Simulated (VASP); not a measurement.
# Co3Sn2S2: input slips in a magnetic run and what they do, part 2 of 2

Some runs on the magnet Co3Sn2S2 get a fault in the input on purpose. Which of them show, and how? The starting structure is a measured crystal structure from the Crystallography Open Database. The reference starts from ferromagnetic moments.

VASP 6.6.1.

Results so far: reference 0.34 μB on Co; a smearing far too wide 0.00 μB on Co.

## Step 5: Run with too few electronic steps

Level of this step: PBEsol, spin-polarised from a ferromagnetic start; plane waves and PAW (Sn_d, Co, S) (VASP).

A slip made on purpose: too few electronic steps. Against step 2 the input has NELM = 5.

INCAR reads:

```
SYSTEM = Co3Sn2S2
PREC = Accurate
ENCUT = 400
EDIFF = 1E-06
NELM = 5
ISMEAR = 1
SIGMA = 0.15
LREAL = .FALSE.
ALGO = Normal
GGA = PS
NBANDS = 45
ISPIN = 2
MAGMOM = 0 0 2 2 2 0 0
LMAXMIX = 4
LORBIT = 11
LWAVE = .FALSE.
LCHARG = .FALSE.
KPAR = 4
```

POSCAR reads:

```
Co3Sn2S2
1.0
    2.6786950000      1.5465452793      4.3758000000
   -2.6786950000      1.5465452793      4.3758000000
    0.0000000000     -3.0930905587      4.3758000000
Sn Co S
2 3 2
Direct
    0.0000000000      0.0000000000      0.0000000000
    0.5000000000      0.5000000000      0.5000000000
    0.0000000000      0.5000000000      0.0000000000
    0.5000000000      0.0000000000      0.0000000000
    0.0000000000      0.0000000000      0.5000000000
    0.7170000000      0.7170000000      0.7170000000
    0.2830000000      0.2830000000      0.2830000000
```

KPOINTS reads:

```
Automatic mesh
0
Gamma
8 8 8
0 0 0
```

The projector-augmented-wave data sets are Sn_d, Co and S (PBE family, release 64).

Launch:

```console
> mpirun -np 4 vasp_std
```

Log:

```text
[... set-up lines as in an earlier step ...]
 entering main loop
       N       E                     dE             d eps       ncg     rms          rms(c)
[... 4 cycles as in an earlier step ...]
DAV:   5    -0.463019370983E+02   -0.19305E+00   -0.19284E+00 15099   0.852E+00
 -----------------------------------------------------------------------------
|                                                                             |
|           W    W    AA    RRRRR   N    N  II  N    N   GGGG   !!!           |
|           W    W   A  A   R    R  NN   N  II  NN   N  G    G  !!!           |
|           W    W  A    A  R    R  N N  N  II  N N  N  G       !!!           |
|           W WW W  AAAAAA  RRRRR   N  N N  II  N  N N  G  GGG   !            |
|           WW  WW  A    A  R   R   N   NN  II  N   NN  G    G                |
|           W    W  A    A  R    R  N    N  II  N    N   GGGG   !!!           |
|                                                                             |
|     The electronic self-consistency was not achieved in the given           |
|     number of steps (NELM). The forces and other quantities evaluated       |
|     might not be reliable so examine the results carefully. If you find     |
|     spurious results, we suggest increasing NELM, if you were close to      |
|     convergence or switching to a different ALGO or adjusting the           |
|     density mixing parameters otherwise.                                    |
|                                                                             |
 -----------------------------------------------------------------------------

   1 F= -.46301937E+02 E0= -.46296835E+02  d E =-.153069E-01  mag=     3.1607
```

Wall time 63 s (4 MPI ranks of Intel Xeon Platinum 8488C (Sapphire Rapids), shared host); peak memory 1.8 GiB.

From OUTCAR (step 5):

```text
  Total     -182.1966364   -182.1966364   -193.4331515      0.0000000      0.0000000      0.0000000
  in kB    -2683.8381152  -2683.8381153  -2849.3570196      0.0000000      0.0000000      0.0000000
  external PRESSURE =   -2739.0110834 kB  Pullay stress =       0.0000000 kB

 POSITION                                       TOTAL-FORCE (eV/Angst)
 -----------------------------------------------------------------------------------
      0.00000      0.00000      0.00000         0.000000      0.000000     -0.000000
      0.00000     -0.00000      6.56370        -0.000000      0.000000     -0.000000
     -1.33935      0.77327      2.18790         0.000000      0.000000     -0.000000
      1.33935      0.77327      2.18790         0.000000      0.000000     -0.000000
      0.00000     -1.54655      2.18790        -0.000000      0.000000     -0.000000
      0.00000     -0.00000      9.41235        -0.000000     -0.000000      0.103524
      0.00000     -0.00000      3.71505        -0.000000      0.000000     -0.103524
 -----------------------------------------------------------------------------------
    total drift:                               -0.000000      0.000000     -0.000000

  FREE ENERGIE OF THE ION-ELECTRON SYSTEM (eV)
  ---------------------------------------------------
  free  energy   TOTEN  =       -46.3019370983 eV

  energy  without entropy=      -46.2866302192  energy(sigma->0) =      -46.29683481

 magnetization (x)
# of ion       s       p       d       tot
------------------------------------------
    1        0.022  -0.085  -0.005  -0.068
    2        0.031  -0.080  -0.002  -0.051
    3        0.015   0.009   1.177   1.201
    4        0.015   0.009   1.177   1.201
    5        0.015   0.009   1.177   1.201
    6       -0.005  -0.015   0.000  -0.021
    7       -0.005  -0.015   0.000  -0.021
--------------------------------------------------
tot          0.087  -0.170   3.525   3.443

[... 2 parts as in an earlier step ...]

[... 1 further part left out ...]
[key lines of the parts left out:]
E-fermi :  10.7185
```

The electronic loop didn't reach EDIFF within its 5 cycles (NELM).

## Step 6: Run with spin polarisation switched off

A slip made on purpose: spin polarisation switched off. Against step 2 the input has no ISPIN and no MAGMOM (also changed: NELM, NBANDS and LMAXMIX).

INCAR reads:

```
SYSTEM = Co3Sn2S2
PREC = Accurate
ENCUT = 400
EDIFF = 1E-06
NELM = 60
ISMEAR = 1
SIGMA = 0.15
LREAL = .FALSE.
ALGO = Normal
GGA = PS
NBANDS = 41
LORBIT = 11
LWAVE = .FALSE.
LCHARG = .FALSE.
KPAR = 4
```

POSCAR is that of step 5.

KPOINTS is that of step 5.

Launch:

```console
> mpirun -np 4 vasp_std
```

Log:

```text
[... set-up lines as in an earlier step ...]
 entering main loop
       N       E                     dE             d eps       ncg     rms          rms(c)
DAV:   1     0.607336520784E+03    0.60734E+03   -0.25468E+04  5386   0.197E+03
DAV:   2     0.473750453196E+02   -0.55996E+03   -0.54244E+03  5330   0.517E+02
DAV:   3    -0.413463987694E+02   -0.88721E+02   -0.85437E+02  6070   0.197E+02
DAV:   4    -0.469167738982E+02   -0.55704E+01   -0.54911E+01  6242   0.520E+01
[...]
DAV:  14    -0.434850754932E+02   -0.91367E-06   -0.74283E-05  7143   0.631E-02    0.215E-02
DAV:  15    -0.434850701947E+02    0.52985E-05   -0.15375E-05  7048   0.458E-02    0.133E-02
DAV:  16    -0.434850699963E+02    0.19842E-06   -0.40914E-06  4879   0.131E-02
   1 F= -.43485070E+02 E0= -.43480514E+02  d E =-.136686E-01
```

The job ended after 93 s (4 MPI ranks; peak memory 1.3 GiB).

Parts of OUTCAR (step 6):

```text
  Total       -3.8638761     -3.8638761     -4.2441162      0.0000000      0.0000000      0.0000000
  in kB      -56.9166272    -56.9166272    -62.5177342      0.0000000      0.0000000      0.0000000
  external PRESSURE =     -58.7836629 kB  Pullay stress =       0.0000000 kB

 POSITION                                       TOTAL-FORCE (eV/Angst)
 -----------------------------------------------------------------------------------
      0.00000      0.00000      0.00000        -0.000000      0.000000      0.000000
      0.00000     -0.00000      6.56370        -0.000000      0.000000     -0.000000
     -1.33935      0.77327      2.18790         0.000000      0.000000     -0.000000
      1.33935      0.77327      2.18790         0.000000     -0.000000      0.000000
      0.00000     -1.54655      2.18790         0.000000     -0.000000      0.000000
      0.00000     -0.00000      9.41235        -0.000000     -0.000000      0.753134
      0.00000     -0.00000      3.71505        -0.000000      0.000000     -0.753134
 -----------------------------------------------------------------------------------
    total drift:                               -0.000000      0.000000      0.000000

  FREE ENERGIE OF THE ION-ELECTRON SYSTEM (eV)
  ---------------------------------------------------
  free  energy   TOTEN  =       -43.4850699963 eV

  energy  without entropy=      -43.4714014053  energy(sigma->0) =      -43.48051380

[... 1 part as in an earlier step ...]

[... 2 further parts left out ...]
[key lines of the parts left out:]
E-fermi :   9.6197
```

Without spin polarisation there are no moments by construction; the energy lies +4.0 meV an atom from the reference.

## Step 7: Run with a total moment fixed by a leftover tag

A slip made on purpose: a total moment fixed by a leftover tag. Against step 2 the input has NUPDOWN = 0 (also changed: NELM).

INCAR: that of step 6 with these lines changed.

```diff
@@ -10,3 +10,6 @@
 GGA = PS
-NBANDS = 41
+NBANDS = 45
+ISPIN = 2
+MAGMOM = 0 0 2 2 2 0 0
+LMAXMIX = 4
 LORBIT = 11
@@ -15 +18,2 @@
 KPAR = 4
+NUPDOWN = 0
```

POSCAR is that of step 6.

KPOINTS is that of step 6.

Launch:

```console
> mpirun -np 4 vasp_std
```

Log:

```text
[... set-up lines as in an earlier step ...]
 entering main loop
       N       E                     dE             d eps       ncg     rms          rms(c)
DAV:   1     0.613729479768E+03    0.61373E+03   -0.24980E+04 11931   0.179E+03
DAV:   2     0.526570523874E+02   -0.56107E+03   -0.53615E+03 11700   0.482E+02
DAV:   3    -0.394411624188E+02   -0.92098E+02   -0.88017E+02 12566   0.184E+02
DAV:   4    -0.452554133684E+02   -0.58143E+01   -0.57241E+01 13646   0.485E+01
[...]
DAV:  13    -0.434850684815E+02   -0.37628E-05   -0.52727E-05 14382   0.581E-02    0.448E-02
DAV:  14    -0.434850686116E+02   -0.13006E-06   -0.10635E-05 15250   0.285E-02    0.202E-02
DAV:  15    -0.434850691224E+02   -0.51084E-06   -0.60424E-06 12873   0.219E-02
   1 F= -.43485069E+02 E0= -.43480513E+02  d E =-.136691E-01  mag=     0.0000
```

The job ended after 3 min (4 MPI ranks; peak memory 1.8 GiB; 12 min of CPU time).

OUTCAR, selected parts (step 7):

```text
  Total       -3.8322708     -3.8322708     -4.2130108      0.0000000      0.0000000     -0.0000000
  in kB      -56.4510669    -56.4510669    -62.0595376      0.0000000      0.0000000     -0.0000000
  external PRESSURE =     -58.3205572 kB  Pullay stress =       0.0000000 kB

 POSITION                                       TOTAL-FORCE (eV/Angst)
 -----------------------------------------------------------------------------------
      0.00000      0.00000      0.00000         0.000000      0.000000      0.000000
      0.00000     -0.00000      6.56370         0.000000      0.000000      0.000000
     -1.33935      0.77327      2.18790         0.000000      0.000000      0.000000
      1.33935      0.77327      2.18790         0.000000      0.000000      0.000000
      0.00000     -1.54655      2.18790        -0.000000      0.000000      0.000000
      0.00000     -0.00000      9.41235         0.000000     -0.000000      0.753466
      0.00000     -0.00000      3.71505         0.000000      0.000000     -0.753466
 -----------------------------------------------------------------------------------
    total drift:                               -0.000000      0.000000      0.000000

  FREE ENERGIE OF THE ION-ELECTRON SYSTEM (eV)
  ---------------------------------------------------
  free  energy   TOTEN  =       -43.4850691224 eV

  energy  without entropy=      -43.4714000705  energy(sigma->0) =      -43.48051277

 magnetization (x)
# of ion       s       p       d       tot
------------------------------------------
    1        0.000   0.000   0.000   0.000
    2        0.000   0.000   0.000   0.000
    3        0.000   0.000   0.000   0.000
    4        0.000   0.000   0.000   0.000
    5        0.000   0.000   0.000   0.000
    6       -0.000   0.000   0.000  -0.000
    7       -0.000   0.000   0.000  -0.000
--------------------------------------------------
tot          0.000   0.000   0.000   0.000

[... 2 parts as in an earlier step ...]

[... 1 further part left out ...]
[key lines of the parts left out:]
E-fermi :   9.6196
```

A total moment fixed by a leftover tag: the moments inside the Co spheres have a mean size of 0.00 μB, and the cell carries 0.00 μB.

## Step 8: The runs compared

| run | ended | mean size of the moment on Co (μB) | cell (μB) | gap on the mesh (eV) | core minutes |
| --- | --- | --- | --- | --- | --- |
| reference | converged | 0.34 | 1.0 | none | 12.4 |
| a smearing far too wide | converged | 0.0 | 0.0 | none | 12.3 |
| a list of starting moments that is one short | stopped by VASP | - | - | - | 0.32 |
| too few electronic steps | not converged | - | - | - | 4.2 |
| spin polarisation switched off | converged | 0.0 | - | none | 6.2 |
| a total moment fixed by a leftover tag | converged | 0.0 | 0.0 | - | 11.8 |

Core minutes are wall time times ranks of the run shown, on a shared host.

## Step 9: Summary of results

- mean size of the moment on Co, reference: 0.34 μB
- mean size of the moment on Co, a smearing far too wide: 0.00 μB
- mean size of the moment on Co, spin polarisation switched off: 0.00 μB
- mean size of the moment on Co, a total moment fixed by a leftover tag: 0.00 μB
- run with a list of starting moments that is one short: stopped by VASP
- run with too few electronic steps: not converged

What this shows: VASP stopped by itself in the run with a list of starting moments that is one short. The run with too few electronic steps didn't converge. Finished, but with signs in the output that stand out against the reference: a smearing far too wide, with the Co moment changed from 0.34 to 0.00 μB (signs: a largest site moment of 0.00 μB against 0.34 μB, a stress that differs by up to 12.9 GPa and a large entropy term in the energy); spin polarisation switched off, with the Co moment changed from 0.34 to 0.00 μB (signs: no moments, where the reference has up to 0.34 μB); a total moment fixed by a leftover tag, with the Co moment changed from 0.34 to 0.00 μB (signs: a largest site moment of 0.00 μB against 0.34 μB). Further runs on this material are not shown.

[Lines on the potential files, build, host, timing and source positions are cut from VASP's logs without a mark.]

[Logs are printed without paths, hosts, clocks, repeated set-up lines and the standing remarks that a program may print on its own settings, such as how far it seeks lower states.]

[Hosts, paths, dates, database ids (printed as entryN), source tags and the programs' standing remarks are cut or masked in the printed files.]
